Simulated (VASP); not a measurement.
# AlIn2N3 (Cmc2_1) in VASP: a series of runs

Aim: see how the results for AlIn2N3 move with the level of theory and the settings. Levels: PBE+U, PBE-based screened hybrid with 35 % exact exchange. Tasks: single point.

Everything below comes from runs of VASP 6.6.1. Logs are shortened: lines on timing, memory, paths and dates and some standing lists are left out, and cuts for length are marked.

## 1. The cell of the first run

It takes space group Cmc2_1 (No. 36, orthorhombic). Conventional cell: a = 10.296 Å, b = 5.926 Å, c = 5.500 Å, α = 90.00°, β = 90.00°, γ = 90.00°. Al (site symmetry m) has 4 N at 1.90 to 1.92 Å within 2.5 Å. Within 2.9 Å of In (site symmetry 1) lie 4 N at 2.18 to 2.20 Å. N (site symmetry 1) has 1 Al at 1.90 Å and 3 In at 2.18 to 2.20 Å within 2.5 Å. N (site symmetry m) has 2 Al at 1.91 to 1.92 Å and 2 In at 2.19 Å within 2.5 Å.

## 2. Single point, PBE+U

Contents of INCAR:

```
PREC = Accurate ; ENCUT = 520
EDIFF = 1E-6 ; ISMEAR = 0
SIGMA = 0.01 ; LREAL = False
LASPH = True ; NELM = 150
ALGO = Normal ; ISIF = 2
LWAVE = False ; LCHARG = False
LDAU = True ; LDAUTYPE = 2
LDAUL = -1 2 -1 ; LDAUU = 0 5 0
LDAUJ = 0 0 0 ; LDAUPRINT = 1
GGA = PE ; NBANDS = 56
LUSENCCL = False
```

Contents of KPOINTS:

```
regular mesh
0
Gamma
  3 3 2
```

Contents of POSCAR:

```
AlIn2N3
1.0
    5.1481021059     -2.9628729689      0.0000000000
    5.1481021059      2.9628729689      0.0000000000
    0.0000000000      0.0000000000      5.5000380000
Al In N
2 4 6
Direct
    0.3412430000      0.6587570000      0.9892180000
    0.6587570000      0.3412430000      0.4892180000
    0.9882950000      0.3354130000      0.9871210000
    0.6645870000      0.0117050000      0.9871210000
    0.0117050000      0.6645870000      0.4871210000
    0.3354130000      0.9882950000      0.4871210000
    0.9688550000      0.3329590000      0.3856370000
    0.6670410000      0.0311450000      0.3856370000
    0.0311450000      0.6670410000      0.8856370000
    0.3329590000      0.9688550000      0.8856370000
    0.3686430000      0.6313570000      0.3372660000
    0.6313570000      0.3686430000      0.8372660000
```

Potentials or basis: VASP PAW PBE potentials, release 64 (Al, In_d, N).

On the command line:

```bash
$ cat potpaw_PBE.64/Al/POTCAR potpaw_PBE.64/In_d/POTCAR potpaw_PBE.64/N/POTCAR > POTCAR
$ mpirun -np 1 vasp_std > vasp.out
```

OUTCAR:

```text
PREC = Accurate
   ENCUT = 520
   EDIFF = 1E-6
   ISMEAR = 0
   LREAL = False
   LASPH = True
   NELM = 150
   ISIF = 2
   GGA = PE

 ion  position               nearest neighbor table
   1  0.341  0.659  0.989-   9 1.90  10 1.90  12 1.91  11 1.92   3 3.32   4 3.32   2 3.33   2 3.33
                             5 3.36   6 3.36   6 3.38   5 3.38   3 3.48   4 3.48   4 3.48   3 3.48
   2  0.659  0.341  0.489-   7 1.90   8 1.90  11 1.91  12 1.92   6 3.32   5 3.32   1 3.33   1 3.33
                             3 3.36   4 3.36   4 3.38   3 3.38   5 3.48   6 3.48   6 3.48   5 3.48
   3  0.988  0.335  0.987-   9 2.18  10 2.18  12 2.19   7 2.20   1 3.32   4 3.33   2 3.36   2 3.38
                             5 3.42   5 3.42   6 3.43   6 3.43   4 3.47   4 3.47   1 3.48   1 3.48
   4  0.665  0.012  0.987-  10 2.18   9 2.18  12 2.19   8 2.20   1 3.32   3 3.33   2 3.36   2 3.38
                             6 3.42   6 3.42   5 3.43   5 3.43   3 3.47   3 3.47   1 3.48   1 3.48
   5  0.012  0.665  0.487-   7 2.18   8 2.18  11 2.19   9 2.20   2 3.32   6 3.33   1 3.36   1 3.38
                             3 3.42   3 3.42   4 3.43   4 3.43   6 3.47   6 3.47   2 3.48   2 3.48
   6  0.335  0.988  0.487-   8 2.18   7 2.18  11 2.19  10 2.20   2 3.32   5 3.33   1 3.36   1 3.38
                             4 3.42   4 3.42   3 3.43   3 3.43   5 3.47   5 3.47   2 3.48   2 3.48
   7  0.969  0.333  0.386-   2 1.90   5 2.18   6 2.18   3 2.20
   8  0.667  0.031  0.386-   2 1.90   6 2.18   5 2.18   4 2.20
   9  0.031  0.667  0.886-   1 1.90   3 2.18   4 2.18   5 2.20
  10  0.333  0.969  0.886-   1 1.90   4 2.18   3 2.18   6 2.20
  11  0.369  0.631  0.337-   2 1.91   1 1.92   5 2.19   6 2.19
  12  0.631  0.369  0.837-   1 1.91   2 1.92   3 2.19   4 2.19

  LATTYP: Found a base centered orthorhombic cell.
 ALAT       =     5.9257459378
 B/A-ratio  =     1.7375372350
 C/A-ratio  =     0.9281596035

  Lattice vectors:

 A1 = (  -5.1481021059,  -2.9628729689,   0.0000000000)
 A2 = (   5.1481021059,  -2.9628729689,   0.0000000000)
 A3 = (   0.0000000000,   0.0000000000,   5.5000380000)

Analysis of symmetry for initial positions (statically):
=====================================================================
 Subroutine PRICEL returns:
 Original cell was already a primitive cell.
[... 293 lines left out ...]
  o =  1.0017  v =  0.1422  0.7447 -0.0124 -0.5072 -0.4096  0.0000  0.0000  0.0000  0.0000  0.0000      0.0000  0.0000  0.0000  0.0000  0.0000  0.0000  0.0000  0.0000  0.0000  0.0000
  o =  1.0017  v =  0.0000  0.0000  0.0000  0.0000  0.0000  0.1422  0.7447 -0.0124 -0.5072 -0.4096      0.0000  0.0000  0.0000  0.0000  0.0000  0.0000  0.0000  0.0000  0.0000  0.0000
  o =  1.0196  v =  0.6948  0.3907 -0.0655  0.4408  0.4076  0.0000  0.0000  0.0000  0.0000  0.0000      0.0000  0.0000  0.0000  0.0000  0.0000  0.0000  0.0000  0.0000  0.0000  0.0000
  o =  1.0196  v =  0.0000  0.0000  0.0000  0.0000  0.0000  0.6948  0.3907 -0.0655  0.4408  0.4076      0.0000  0.0000  0.0000  0.0000  0.0000  0.0000  0.0000  0.0000  0.0000  0.0000
  o =  1.0207  v =  0.0000  0.0000  0.0000  0.0000  0.0000  0.4334 -0.2969  0.0787  0.3179 -0.7853      0.0000  0.0000  0.0000  0.0000  0.0000  0.0000  0.0000  0.0000  0.0000  0.0000
  o =  1.0207  v =  0.4334 -0.2969  0.0787  0.3179 -0.7853  0.0000  0.0000  0.0000  0.0000  0.0000      0.0000  0.0000  0.0000  0.0000  0.0000  0.0000  0.0000  0.0000  0.0000  0.0000
  o =  1.0228  v = -0.0637 -0.0174 -0.9905  0.0633 -0.1022  0.0000  0.0000  0.0000  0.0000  0.0000      0.0000  0.0000  0.0000  0.0000  0.0000  0.0000  0.0000  0.0000  0.0000  0.0000
  o =  1.0228  v =  0.0000  0.0000  0.0000  0.0000  0.0000 -0.0637 -0.0174 -0.9905  0.0633 -0.1022      0.0000  0.0000  0.0000  0.0000  0.0000  0.0000  0.0000  0.0000  0.0000  0.0000

 number of electron      88.0000021 magnetization

 Free energy of the ion-electron system (eV)
  ---------------------------------------------------
  ext. energy  EPLUGINS =         0.00000000
  ---------------------------------------------------
  free energy    TOTEN  =       -73.06328834 eV

  energy without entropy =      -73.06328834  energy(sigma->0) =      -73.06328834

 E-fermi :   5.9765     XC(G=0): -10.7191

 val. band max:        5.9301444211   @ k =   0.0000   0.0000   0.0000
 cond. band min:       7.0060019155   @ k =   0.0000   0.0000   0.0000
 fundamental gap:      1.0758574944
 Fermi energy:         5.9765498778

 k-point     1 :       0.0000    0.0000    0.0000
  band No.  band energies     occupation
      1     -10.0097      2.00000
      2      -9.9010      2.00000
      3      -9.9000      2.00000
      4      -9.7821      2.00000
      5      -9.6522      2.00000
      6      -9.4122      2.00000
[... 461 lines left out ...]
     55      14.2108      0.00000
     56      14.2108      0.00000

------------------------ aborting loop because EDIFF is reached ----------------------------------------

  FORCE on cell =-STRESS in cart. coord.  units (eV):
  Direction    XX          YY          ZZ          XY          YZ          ZX
  --------------------------------------------------------------------------------------
  -------------------------------------------------------------------------------------
  Total       -5.0418730     -5.0366571     -5.1709240      0.0000000      0.0000000      0.0000000
  in kB      -48.1444929    -48.0946867    -49.3767917      0.0000000      0.0000000      0.0000000
  external PRESSURE =     -48.5386571 kB  Pullay stress =       0.0000000 kB

 VOLUME and BASIS-vectors are now :
 -----------------------------------------------------------------------------
  energy-cutoff  :      520.00
  volume of cell :      167.79
      direct lattice vectors                 reciprocal lattice vectors
     5.148102106 -2.962872969  0.000000000     0.097123171 -0.168755126  0.000000000
     5.148102106  2.962872969  0.000000000     0.097123171  0.168755126 -0.000000000
     0.000000000  0.000000000  5.500038000    -0.000000000  0.000000000  0.181816926

 POSITION                                       TOTAL-FORCE (eV/Angst)
 -----------------------------------------------------------------------------------
      5.14810      0.94075      5.44074         0.000000     -0.008068      0.013594
      5.14810     -0.94075      2.69072         0.000000      0.008068      0.013594
      6.81458     -1.93441      5.42920         0.025711     -0.019394      0.013882
      3.48162     -1.93441      5.42920        -0.025711     -0.019394      0.013882
      3.48162      1.93441      2.67918        -0.025711      0.019394      0.013882
      6.81458      1.93441      2.67918         0.025711      0.019394      0.013882
      6.70187     -1.88408      2.12102         0.389119     -0.235514     -0.163814
      3.59433     -1.88408      2.12102        -0.389119     -0.235514     -0.163814
      3.59433      1.88408      4.87104        -0.389119      0.235514     -0.163814
      6.70187      1.88408      4.87104         0.389119      0.235514     -0.163814
      5.14810      0.77839      1.85498         0.000000      0.412423      0.286269
      5.14810     -0.77839      4.60499         0.000000     -0.412423      0.286269
 -----------------------------------------------------------------------------------
    total drift:                               -0.000000      0.000000      0.001375

  FREE ENERGIE OF THE ION-ELECTRON SYSTEM (eV)
  ---------------------------------------------------
  free  energy   TOTEN  =       -73.0632883443 eV

  energy  without entropy=      -73.0632883443  energy(sigma->0) =      -73.06328834
```

stdout:

```text
Offloading initialized ...    1 GPUs detected
 POSCAR found type information on POSCAR AlInN
 POSCAR found :  3 types and      12 ions
 scaLAPACK will be used selectively (only on CPU)
 LDA part: xc-table for (Slater+PW92), standard interpolation
 POSCAR, INCAR and KPOINTS ok, starting setup
 FFT: planning ... GRIDC
 FFT: planning ... GRID_SOFT
 FFT: planning ... GRID
 WAVECAR not read
 entering main loop
```

Run time: 35 s. Hardware: 1 × NVIDIA H100 80GB with 1 thread of AMD EPYC 7R13 (Zen 3), shared host; peak memory 1.3 GiB.

What came out:

* Free energy: -73.0633 eV
* Pressure: -4.9 GPa
* Largest force: 0.502 eV/Å
* Band gap on the k mesh: 1.08 eV

Forces on the atoms (eV/Å):
```
Al   0.000 -0.008  0.014
Al   0.000  0.008  0.014
In   0.026 -0.019  0.014
In  -0.026 -0.019  0.014
In  -0.026  0.019  0.014
In   0.026  0.019  0.014
N    0.389 -0.236 -0.164
N   -0.389 -0.236 -0.164
N   -0.389  0.236 -0.164
N    0.389  0.236 -0.164
N    0.000  0.412  0.286
N    0.000 -0.412  0.286
```

Stress tensor (GPa, compression positive):
```
-4.81  0.00  0.00
 0.00 -4.81  0.00
 0.00  0.00 -4.94
```

Eigenvalues of the final occupation matrices:
| site | spin | trace | eigenvalues |
| --- | --- | --- | --- |
| site 3 d | 1 | 5.07 | 1.00 1.00 1.02 1.02 1.02 |
| site 3 d | 2 | 5.07 | 1.00 1.00 1.02 1.02 1.02 |
| site 4 d | 1 | 5.07 | 1.00 1.00 1.02 1.02 1.02 |
| site 4 d | 2 | 5.07 | 1.00 1.00 1.02 1.02 1.02 |
| site 5 d | 1 | 5.07 | 1.00 1.00 1.02 1.02 1.02 |
| site 5 d | 2 | 5.07 | 1.00 1.00 1.02 1.02 1.02 |
| site 6 d | 1 | 5.07 | 1.00 1.00 1.02 1.02 1.02 |
| site 6 d | 2 | 5.07 | 1.00 1.00 1.02 1.02 1.02 |

Caveat: the k points lie up to 0.57 Å⁻¹ apart; spin-orbit coupling is left out, which moves the levels of the heavy elements.

## 3. Single point, PBE+U

Contents of INCAR:

```
ALGO = Normal ; EDIFF = 1E-6
ENCUT = 520 ; GGA = PE
ISIF = 2 ; ISMEAR = 0
LASPH = T ; LCHARG = F
LDAU = T ; LDAUJ = 0 0 0
LDAUL = -1 2 -1 ; LDAUPRINT = 1
LDAUTYPE = 2 ; LDAUU = 0 8 0
LREAL = F ; LUSENCCL = F
LWAVE = F ; NBANDS = 56
NELM = 150 ; PREC = Accurate
SIGMA = 0.01
```

Contents of KPOINTS:

```
k-points
0
Gamma
  3 3 2
```

POSCAR is that of step 2.

Potentials or basis: VASP PAW PBE potentials, release 64 (Al, In_d, N).

On the command line:

```bash
$ cat potpaw_PBE.64/Al/POTCAR potpaw_PBE.64/In_d/POTCAR potpaw_PBE.64/N/POTCAR > POTCAR
$ mpirun -np 1 vasp_std > vasp.out
```

Wall time 51 s (1 × NVIDIA H100 80GB with 1 thread of AMD EPYC 7R13 (Zen 3), shared host); peak memory 1.3 GiB.

Results (log left out):

- Free energy: -74.1595 eV
- Pressure: -8.8 GPa
- Largest force: 0.913 eV/Å
- Band gap on the k mesh: 1.21 eV

Forces in eV/Å, atoms in the order of the input:
```
Al   0.000 -0.007  0.017
Al   0.000  0.007  0.017
In   0.049 -0.037  0.021
In  -0.049 -0.037  0.021
In  -0.049  0.037  0.021
In   0.049  0.037  0.021
N    0.700 -0.423 -0.296
N   -0.700 -0.423 -0.296
N   -0.700  0.423 -0.296
N    0.700  0.423 -0.296
N    0.000  0.740  0.535
N    0.000 -0.740  0.535
```

Stress tensor (GPa, compression positive):
```
-8.76  0.00  0.00
 0.00 -8.75  0.00
 0.00  0.00 -8.93
```

Levels at points of the mesh, in eV from the valence-band top:
| k point | band 42 | band 43 | band 44 | band 45 | band 46 | band 47 |
| --- | --- | --- | --- | --- | --- | --- |
| (0.00, 0.00, 0.00) | -0.01 | -0.01 | 0.00 | 1.21 | 3.73 | 4.93 |
| (0.00, 0.00, 0.50) | -0.28 | -0.18 | -0.18 | 3.46 | 3.46 | 5.96 |

Eigenvalues of the final occupation matrices:
| site | spin | trace | eigenvalues |
| --- | --- | --- | --- |
| site 3 d | 1 | 5.11 | 1.01 1.01 1.03 1.03 1.04 |
| site 3 d | 2 | 5.11 | 1.01 1.01 1.03 1.03 1.04 |
| site 4 d | 1 | 5.11 | 1.01 1.01 1.03 1.03 1.04 |
| site 4 d | 2 | 5.11 | 1.01 1.01 1.03 1.03 1.04 |
| site 5 d | 1 | 5.11 | 1.01 1.01 1.03 1.03 1.04 |
| site 5 d | 2 | 5.11 | 1.01 1.01 1.03 1.03 1.04 |
| site 6 d | 1 | 5.11 | 1.01 1.01 1.03 1.03 1.04 |
| site 6 d | 2 | 5.11 | 1.01 1.01 1.03 1.03 1.04 |

Caveat: the k points lie up to 0.57 Å⁻¹ apart; spin-orbit coupling is left out, which moves the levels of the heavy elements.

## 4. Single point, PBE-based screened hybrid with 35 % exact exchange

POSCAR is that of step 3.

Contents of INCAR.step1:

```
SYSTEM = AlIn2N3
PREC = Accurate
ENCUT = 520
EDIFF = 1E-5
ISMEAR = 0
SIGMA = 0.01
LREAL = .False.
LASPH = .True.
NELM = 100
ALGO = Normal
ISIF = 2
LWAVE = .True.
LCHARG = .False.
GGA = PE
NBANDS = 56
LUSENCCL = .False.
```

Contents of INCAR.step2:

```
SYSTEM = AlIn2N3
PREC = Accurate
ENCUT = 520
EDIFF = 1E-6
ISMEAR = 0
SIGMA = 0.01
LREAL = .False.
LASPH = .True.
NELM = 100
ALGO = Normal
ISIF = 2
LWAVE = .False.
LCHARG = .False.
GGA = PE
LHFCALC = .True.
AEXX = 0.35
HFSCREEN = 0.2078
PRECFOCK = Fast
ISTART = 1
NBANDS = 56
LUSENCCL = .False.
```

Contents of KPOINTS:

```
regular mesh
0
Gamma
  3 3 2
  0 0 0
```

On the command line:

```bash
$ cat potpaw_PBE.64/Al/POTCAR potpaw_PBE.64/In_d/POTCAR potpaw_PBE.64/N/POTCAR > POTCAR
$ cp INCAR.step1 INCAR
$ mpirun -np 1 vasp_std > vasp.out
$ cp INCAR.step2 INCAR
$ mpirun -np 1 vasp_std > vasp.out
```

Run time: 20 min. Hardware: 1 × NVIDIA H100 80GB with 1 thread of AMD EPYC 7R13 (Zen 3), shared host; peak memory 1.3 GiB.

Results (log left out):

```yaml
Free_energy: -92.9583 eV
Pressure: -7.3 GPa
Largest_force: 0.282 eV/Å
Band_gap_on_the_k_mesh: 2.37 eV
```

Forces on the atoms (eV/Å):
```
Al   0.000 -0.001 -0.043
Al   0.000  0.001 -0.043
In  -0.005  0.002  0.015
In   0.005  0.002  0.015
In   0.005 -0.002  0.015
In  -0.005 -0.002  0.015
N    0.194 -0.114 -0.074
N   -0.194 -0.114 -0.074
N   -0.194  0.114 -0.074
N    0.194  0.114 -0.074
N    0.000  0.231  0.161
N    0.000 -0.231  0.161
```

Stress tensor (GPa, compression positive):
```
-7.22  0.00  0.00
 0.00 -7.18  0.00
 0.00  0.00 -7.52
```

Levels at points of the mesh, in eV from the valence-band top:
```
           k point  band 40  band 41  band 42  band 43  band 44  band 45  band 46  band 47  band 48  band 49
(0.00, 0.00, 0.00)    -0.68    -0.65    -0.07    -0.01     0.00     2.37     5.22     6.59     6.90     8.06
(0.00, 0.00, 0.50)    -0.75    -0.36    -0.36    -0.24    -0.24     4.84     4.84     7.73     7.73     7.81
```

Caveat: the k points lie up to 0.57 Å⁻¹ apart; the PAW data sets were made with another functional, which shifts forces and pressure a little; spin-orbit coupling is left out, which moves the levels of the heavy elements.

## 5. Overview

| level | U | grid for exact exchange (PRECFOCK) | share of exact exchange | screening parameter | gap on the mesh (eV) | pressure (GPa) | largest force (eV/Å) |
| --- | --- | --- | --- | --- | --- | --- | --- |
| PBE+U | In d U = 5.0 eV | - | - | - | 1.08 | -4.9 | 0.50 |
| PBE+U | In d U = 8.0 eV | - | - | - | 1.21 | -8.8 | 0.91 |
| PBE-based screened hybrid with 35 % exact exchange | - | Fast | 0.35 | 0.2078 1/Å | 2.37 | -7.3 | 0.28 |

Alike in all rows: task single point; potentials or basis VASP PAW PBE potentials, release 64 (Al, In_d, N); no spin polarisation; cell as given; k mesh 3 × 3 × 2; cutoff (eV) 520; smearing gaussian 0.01 eV.

Caveats: all runs use coarse meshes; spin-orbit coupling is left out, which moves the levels of the heavy elements; the PAW data sets were made with another functional, which shifts forces and pressure a little (at least some runs).

Total energies depend on the potentials used, so only differences within one code and one set of settings carry meaning.
